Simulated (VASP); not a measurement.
# Ti3In (I4/mmm) in VASP: single point with PBEsol

Aim: the single point of Ti3In with PBEsol.

Program: VASP 6.6.1. These are calculated values, not measurements. Logs are shortened: lines on timing, memory, paths and dates and some standing lists are left out, and cuts for length are marked.

## 1. The cell of the first run

The structure is tetragonal, space group I4/mmm (No. 139). The conventional cell has a = 4.089 Å, b = 4.089 Å, c = 8.735 Å, α = 90.00°, β = 90.00°, γ = 90.00°. Ti (site symmetry -4m2) has 8 Ti at 2.89 to 2.99 Å and 4 In at 2.99 Å within 3.8 Å. Within 3.8 Å of Ti (site symmetry 4/mmm) lie 4 In at 2.89 Å and 8 Ti at 2.99 Å. In (site symmetry 4/mmm) has 12 Ti at 2.89 to 2.99 Å within 3.8 Å.

## 2. Single point, PBEsol

File INCAR:

```
SYSTEM = Ti3In
ALGO = Normal
EDIFF = 1E-6
ENCUT = 500
GGA = PS
GGA_COMPAT = .False.
ISIF = 2
ISMEAR = -1
LASPH = .True.
LCHARG = .False.
LREAL = .False.
LWAVE = .False.
NBANDS = 32
NELM = 120
PREC = Accurate
SIGMA = 0.1
```

File KPOINTS:

```
k-points
0
Gamma
  9 9 9
  0 0 0
```

File POSCAR:

```
Ti3In
1.0
   -2.0442700000      2.0442700000      4.3673690000
    2.0442700000     -2.0442700000      4.3673690000
    2.0442700000      2.0442700000     -4.3673690000
Ti In
3 1
Direct
    0.7500000000      0.2500000000      0.5000000000
    0.2500000000      0.7500000000      0.5000000000
    0.5000000000      0.5000000000      0.0000000000
    0.0000000000      0.0000000000      0.0000000000
```

Potentials or basis: VASP PAW PBE potentials, release 64 (Ti_sv, In_d).

Run with:

```sh
> cat potpaw_PBE.64/Ti_sv/POTCAR potpaw_PBE.64/In_d/POTCAR > POTCAR
> mpirun -np 1 vasp_std > vasp.out
```

OUTCAR:

```text
SYSTEM = Ti3In
   EDIFF = 1E-6
   ENCUT = 500
   GGA = PS
   ISIF = 2
   ISMEAR = -1
   LASPH = .True.
   LREAL = .False.
   NELM = 120
   PREC = Accurate

 ion  position               nearest neighbor table
   1  0.750  0.250  0.500-   2 2.89   2 2.89   2 2.89   2 2.89   4 2.99   4 2.99   4 2.99   4 2.99

   2  0.250  0.750  0.500-   1 2.89   1 2.89   1 2.89   1 2.89   4 2.99   4 2.99   4 2.99   4 2.99

   3  0.500  0.500  0.000-   4 2.89   4 2.89   4 2.89   4 2.89
   4  0.000  0.000  0.000-   3 2.89   3 2.89   3 2.89   3 2.89   2 2.99   1 2.99   2 2.99   2 2.99
                             1 2.99   1 2.99   2 2.99   1 2.99

  LATTYP: Found a body centered tetragonal cell.
 ALAT       =     4.0885400000
 C/A-ratio  =     2.1363953881

  Lattice vectors:

 A1 = (  -2.0442700000,   2.0442700000,   4.3673690000)
 A2 = (   2.0442700000,  -2.0442700000,   4.3673690000)
 A3 = (   2.0442700000,   2.0442700000,  -4.3673690000)

Analysis of symmetry for initial positions (statically):
=====================================================================
 Subroutine PRICEL returns:
 Original cell was already a primitive cell.

 Routine SETGRP: Setting up the symmetry group for a
 body centered tetragonal supercell.

 Subroutine GETGRP returns: Found 16 space group operations
 (whereof 16 operations were pure point group operations)
 out of a pool of 16 trial point group operations.

The static configuration has the point symmetry D_4h.

Analysis of symmetry for dynamics (positions and initial velocities):
=====================================================================
 Subroutine PRICEL returns:
 Original cell was already a primitive cell.

 Routine SETGRP: Setting up the symmetry group for a
 body centered tetragonal supercell.

 Subroutine GETGRP returns: Found 16 space group operations
 (whereof 16 operations were pure point group operations)
 out of a pool of 16 trial point group operations.

The dynamic configuration has the point symmetry D_4h.

 Subroutine INISYM returns: Found 16 space group operations
 (whereof 16 operations are pure point group operations),
 and found     1 'primitive' translations

----------------------------------------------------------------------------------------

                                     Primitive cell

  volume of cell :      73.0056

  direct lattice vectors                    reciprocal lattice vectors
    -2.044270000  2.044270000  4.367369000     0.000000000  0.244586087  0.114485403
     2.044270000 -2.044270000  4.367369000     0.244586087  0.000000000  0.114485403
     2.044270000  2.044270000 -4.367369000     0.244586087  0.244586087  0.000000000

  length of vectors
     5.237555885  5.237555885  5.237555885     0.270054182  0.270054182  0.345896961

  position of ions in fractional coordinates (direct lattice)
     0.750000000  0.250000000  0.500000000
     0.250000000  0.750000000  0.500000000
     0.500000000  0.500000000  0.000000000
     0.000000000  0.000000000  0.000000000

  ion indices of the primitive-cell ions
   primitive index   ion index
                 1           1
                 2           2
                 3           3
                 4           4

----------------------------------------------------------------------------------------

 KPOINTS: k-points

Automatic generation of k-mesh.
 Grid dimensions read from file:
 generate k-points for:    9    9    9

 Generating k-lattice:

  Cartesian coordinates                     Fractional coordinates (reciprocal lattice)
     0.000000000  0.027176232  0.012720600     0.111111111  0.000000000  0.000000000
     0.027176232  0.000000000  0.012720600     0.000000000  0.111111111  0.000000000
     0.027176232  0.027176232  0.000000000     0.000000000  0.000000000  0.111111111

  Length of vectors
     0.030006020  0.030006020  0.038432996

  Shift w.r.t. Gamma in fractional coordinates (k-lattice)
     0.000000000  0.000000000  0.000000000

 Subroutine IBZKPT returns following result:
 ===========================================

 Found     75 irreducible k-points:

 Following reciprocal coordinates:
            Coordinates               Weight
  0.000000  0.000000  0.000000      1.000000
  0.111111  0.000000  0.000000      8.000000
  0.222222 -0.000000  0.000000      8.000000
  0.333333 -0.000000  0.000000      8.000000
  0.444444 -0.000000  0.000000      8.000000
  0.111111  0.111111 -0.000000      8.000000
[... 16 lines left out ...]
 -0.333333  0.333333  0.000000      4.000000
  0.444444  0.444444  0.000000      8.000000
 [... further k-points ...]
   k-points           NKPTS =     75   k-points in BZ     NKDIM =     75   number of bands    NBANDS=     32
   number of dos      NEDOS =    301   number of ions     NIONS =      4
   total plane-waves  NPLWV =  64000
   dimension x,y,z NGX =    40 NGY =   40 NGZ =   40
   dimension x,y,z NGXF=    80 NGYF=   80 NGZF=   80
   ions per type =               3   1
   NGX,Y,Z   is equivalent  to a cutoff of  12.70, 12.70, 12.70 a.u.
   NGXF,Y,Z  is equivalent  to a cutoff of  25.39, 25.39, 25.39 a.u.
 SYSTEM =  Ti3In
   PREC   = accura    normal or accurate (medium, high low for compatibility)
   ISTART =      0    job   : 0-new  1-cont  2-samecut
   ICHARG =      2    charge: 1-file 2-atom 10-const
   ISPIN  =      1    spin polarized calculation?
   LNONCOLLINEAR =      F non collinear calculations
   LSORBIT =      F    spin-orbit coupling
   LASPH  =      T    aspherical Exc in radial PAW
   ENCUT  =  500.0 eV  36.75 Ry    6.06 a.u.   9.55  9.55  9.55*2*pi/ulx,y,z
   NELM   =    120;   NELMIN=  2; NELMDL= -5     # of ELM steps
   EDIFF  = 0.1E-05   stopping-criterion for ELM
   LREAL  =      F    real-space projection
   EDIFFG = 0.1E-04   stopping-criterion for IOM
   NSW    =      0    number of steps for IOM
   IBRION =     -1    ionic relax: 0-MD 1-quasi-New 2-CG
   NFREE  =      0    steps in history (QN), initial steepest desc. (CG)
   ISIF   =      2    stress and relaxation
   ISYM   =      2    0-nonsym 1-usesym 2-fastsym
   POTIM  = 0.5000    time-step for ionic-motion
   TEBEG  =    0.0;   TEEND  =   0.0 temperature during run
   PSTRESS=    0.0 pullay stress
   NELECT =      49.0000    total number of electrons
   NUPDOWN=      -1.0000    fix difference up-down
   EMIN   =  10.00;   EMAX   =-10.00  energy-range for DOS
   EFERMI =   0.00;   METHOD = LEGACY
   ISMEAR =    -1;   SIGMA  =   0.10  broadening in eV -4-tet -1-fermi 0-gaus
   EFERMI_NEDOS =   21; number of points for ismear=-14 and -15
   IALGO  =     38    algorithm
   IMIX   =      4    mixing-type and parameters
     AMIX     =   0.40;   BMIX     =  1.00
     AMIX_MAG =   1.60;   BMIX_MAG =  1.00
  volume/ion in A,a.u.               =      18.25       123.17
  Fermi-wavevector in a.u.,A,eV,Ry     =   1.433358  2.708654 27.953383  2.054516
  Thomas-Fermi vector in A             =   2.552885
   LORBIT       =      0    0 simple, 1 ext, 2 COOP (PROOUT), +10 PAW based schemes
   GGA     = PS    functional components
   LHFCALC =     F    Hartree Fock is set to
   AEXX    =    0.0000 exact exchange contribution
   IVDW    =     0    specifies the selected vdW correction
   LEPSILON=     F    determine dielectric tensor
   LRPA    =     F    only Hartree local field effects (RPA)
 non-spin polarized calculation
  energy-cutoff  :      500.00
  volume of cell :       73.01
 maximum number of plane-waves:      1895
 NGX is ok and might be reduce to    40
   NGX = 19   NGY = 19   NGZ = 19

 number of electron      49.0000003 magnetization

 Free energy of the ion-electron system (eV)
  ---------------------------------------------------
  ext. energy  EPLUGINS =         0.00000000
  ---------------------------------------------------
  free energy    TOTEN  =       -28.69010918 eV

  energy without entropy =      -28.54688788  energy(sigma->0) =      -28.61849853

 E-fermi :   8.5601     XC(G=0): -11.6095

 val. band max:        8.5569891734   @ k =  -0.2222   0.1111   0.0000
 cond. band min:       8.5946458619   @ k =  -0.1111   0.1111   0.1111
 fundamental gap:      0.0376566886
 Fermi energy:         8.5600829239

 k-point     1 :       0.0000    0.0000    0.0000
  band No.  band energies     occupation
      1     -48.0375      2.00000
      2     -47.9448      2.00000
      3     -47.8834      2.00000
      4     -24.5182      2.00000
      5     -24.4509      2.00000
      6     -24.4509      2.00000
[... 24 lines left out ...]
     31      11.0154      0.00000
     32      11.0154      0.00000

 k-point     2 :       0.1111    0.0000    0.0000
  band No.  band energies     occupation
      1     -48.0351      2.00000
      2     -47.9445      2.00000
      3     -47.8860      2.00000
      4     -24.5125      2.00000
      5     -24.4646      2.00000
      6     -24.4565      2.00000
[... 24 lines left out ...]
     31      10.9247      0.00000
     32      11.2465      0.00000

 k-point     3 :       0.2222   -0.0000    0.0000
  band No.  band energies     occupation
      1     -48.0288      2.00000
      2     -47.9430      2.00000
      3     -47.8935      2.00000
      4     -24.5036      2.00000
      5     -24.4783      2.00000
      6     -24.4639      2.00000
[... 24 lines left out ...]
     31      10.7286      0.00000
     32      11.2041      0.00000

 k-point     4 :       0.3333   -0.0000    0.0000
  band No.  band energies     occupation
      1     -48.0216      2.00000
      2     -47.9387      2.00000
      3     -47.9047      2.00000
      4     -24.5203      2.00000
      5     -24.4684      2.00000
      6     -24.4475      2.00000
[... 654 lines left out ...]
     31      10.6622      0.00000
     32      10.7661      0.00000

 k-point    23 :      -0.3333    0.3333    0.0000
  band No.  band energies     occupation
      1     -48.0165      2.00000
      2     -47.9320      2.00000
      3     -47.9156      2.00000
      4     -24.5416      2.00000
      5     -24.5173      2.00000
      6     -24.4592      2.00000
[... 24 lines left out ...]
     31      10.6431      0.00000
     32      10.7624      0.00000

 k-point    24 :       0.4444    0.4444    0.0000
  band No.  band energies     occupation
      1     -48.0109      2.00000
      2     -47.9276      2.00000
      3     -47.9251      2.00000
      4     -24.5627      2.00000
      5     -24.5208      2.00000
      6     -24.4590      2.00000
[... 24 lines left out ...]
     31      10.5256      0.00000
     32      10.8481      0.00000

 [... further k-points ...]

------------------------ aborting loop because EDIFF is reached ----------------------------------------

  FORCE on cell =-STRESS in cart. coord.  units (eV):
  Direction    XX          YY          ZZ          XY          YZ          ZX
  --------------------------------------------------------------------------------------
  -------------------------------------------------------------------------------------
  Total       -2.2282441     -2.2282441     -2.0140689      0.0000000     -0.0000000      0.0000000
  in kB      -48.9009109    -48.9009109    -44.2006352      0.0000000     -0.0000000      0.0000000
  external PRESSURE =     -47.3341524 kB  Pullay stress =       0.0000000 kB

 VOLUME and BASIS-vectors are now :
 -----------------------------------------------------------------------------
  energy-cutoff  :      500.00
  volume of cell :       73.01
      direct lattice vectors                 reciprocal lattice vectors
    -2.044270000  2.044270000  4.367369000     0.000000000  0.244586087  0.114485403
     2.044270000 -2.044270000  4.367369000     0.244586087  0.000000000  0.114485403
     2.044270000  2.044270000 -4.367369000     0.244586087  0.244586087  0.000000000

 POSITION                                       TOTAL-FORCE (eV/Angst)
 -----------------------------------------------------------------------------------
      0.00000      2.04427      2.18368         0.000000     -0.000000     -0.000000
      2.04427      0.00000      2.18368         0.000000     -0.000000     -0.000000
      0.00000      0.00000      4.36737        -0.000000      0.000000      0.000000
      0.00000      0.00000      0.00000        -0.000000      0.000000      0.000000
 -----------------------------------------------------------------------------------
    total drift:                               -0.000000     -0.000000      0.000000

  FREE ENERGIE OF THE ION-ELECTRON SYSTEM (eV)
  ---------------------------------------------------
  free  energy   TOTEN  =       -28.6901091754 eV

  energy  without entropy=      -28.5468878806  energy(sigma->0) =      -28.61849853
```

Run time: 3.9 min. Hardware: 1 thread of AMD EPYC 7R13 (Zen 3), shared host; peak memory 0.3 GiB.

Results:

| Item | Value |
| --- | --- |
| Free energy | -28.6901 eV |
| Pressure | -4.7 GPa |
| Band gap on the k mesh | zero (an odd number of electrons rules out a gap without spin polarisation) |

Caveat: the cell stands under tension; the PAW data sets were made with another functional, which shifts forces and pressure a little; spin-orbit coupling is left out, which moves the levels of the heavy elements.

The gap in the log of VASP goes by the Fermi energy; the results here count the filled bands.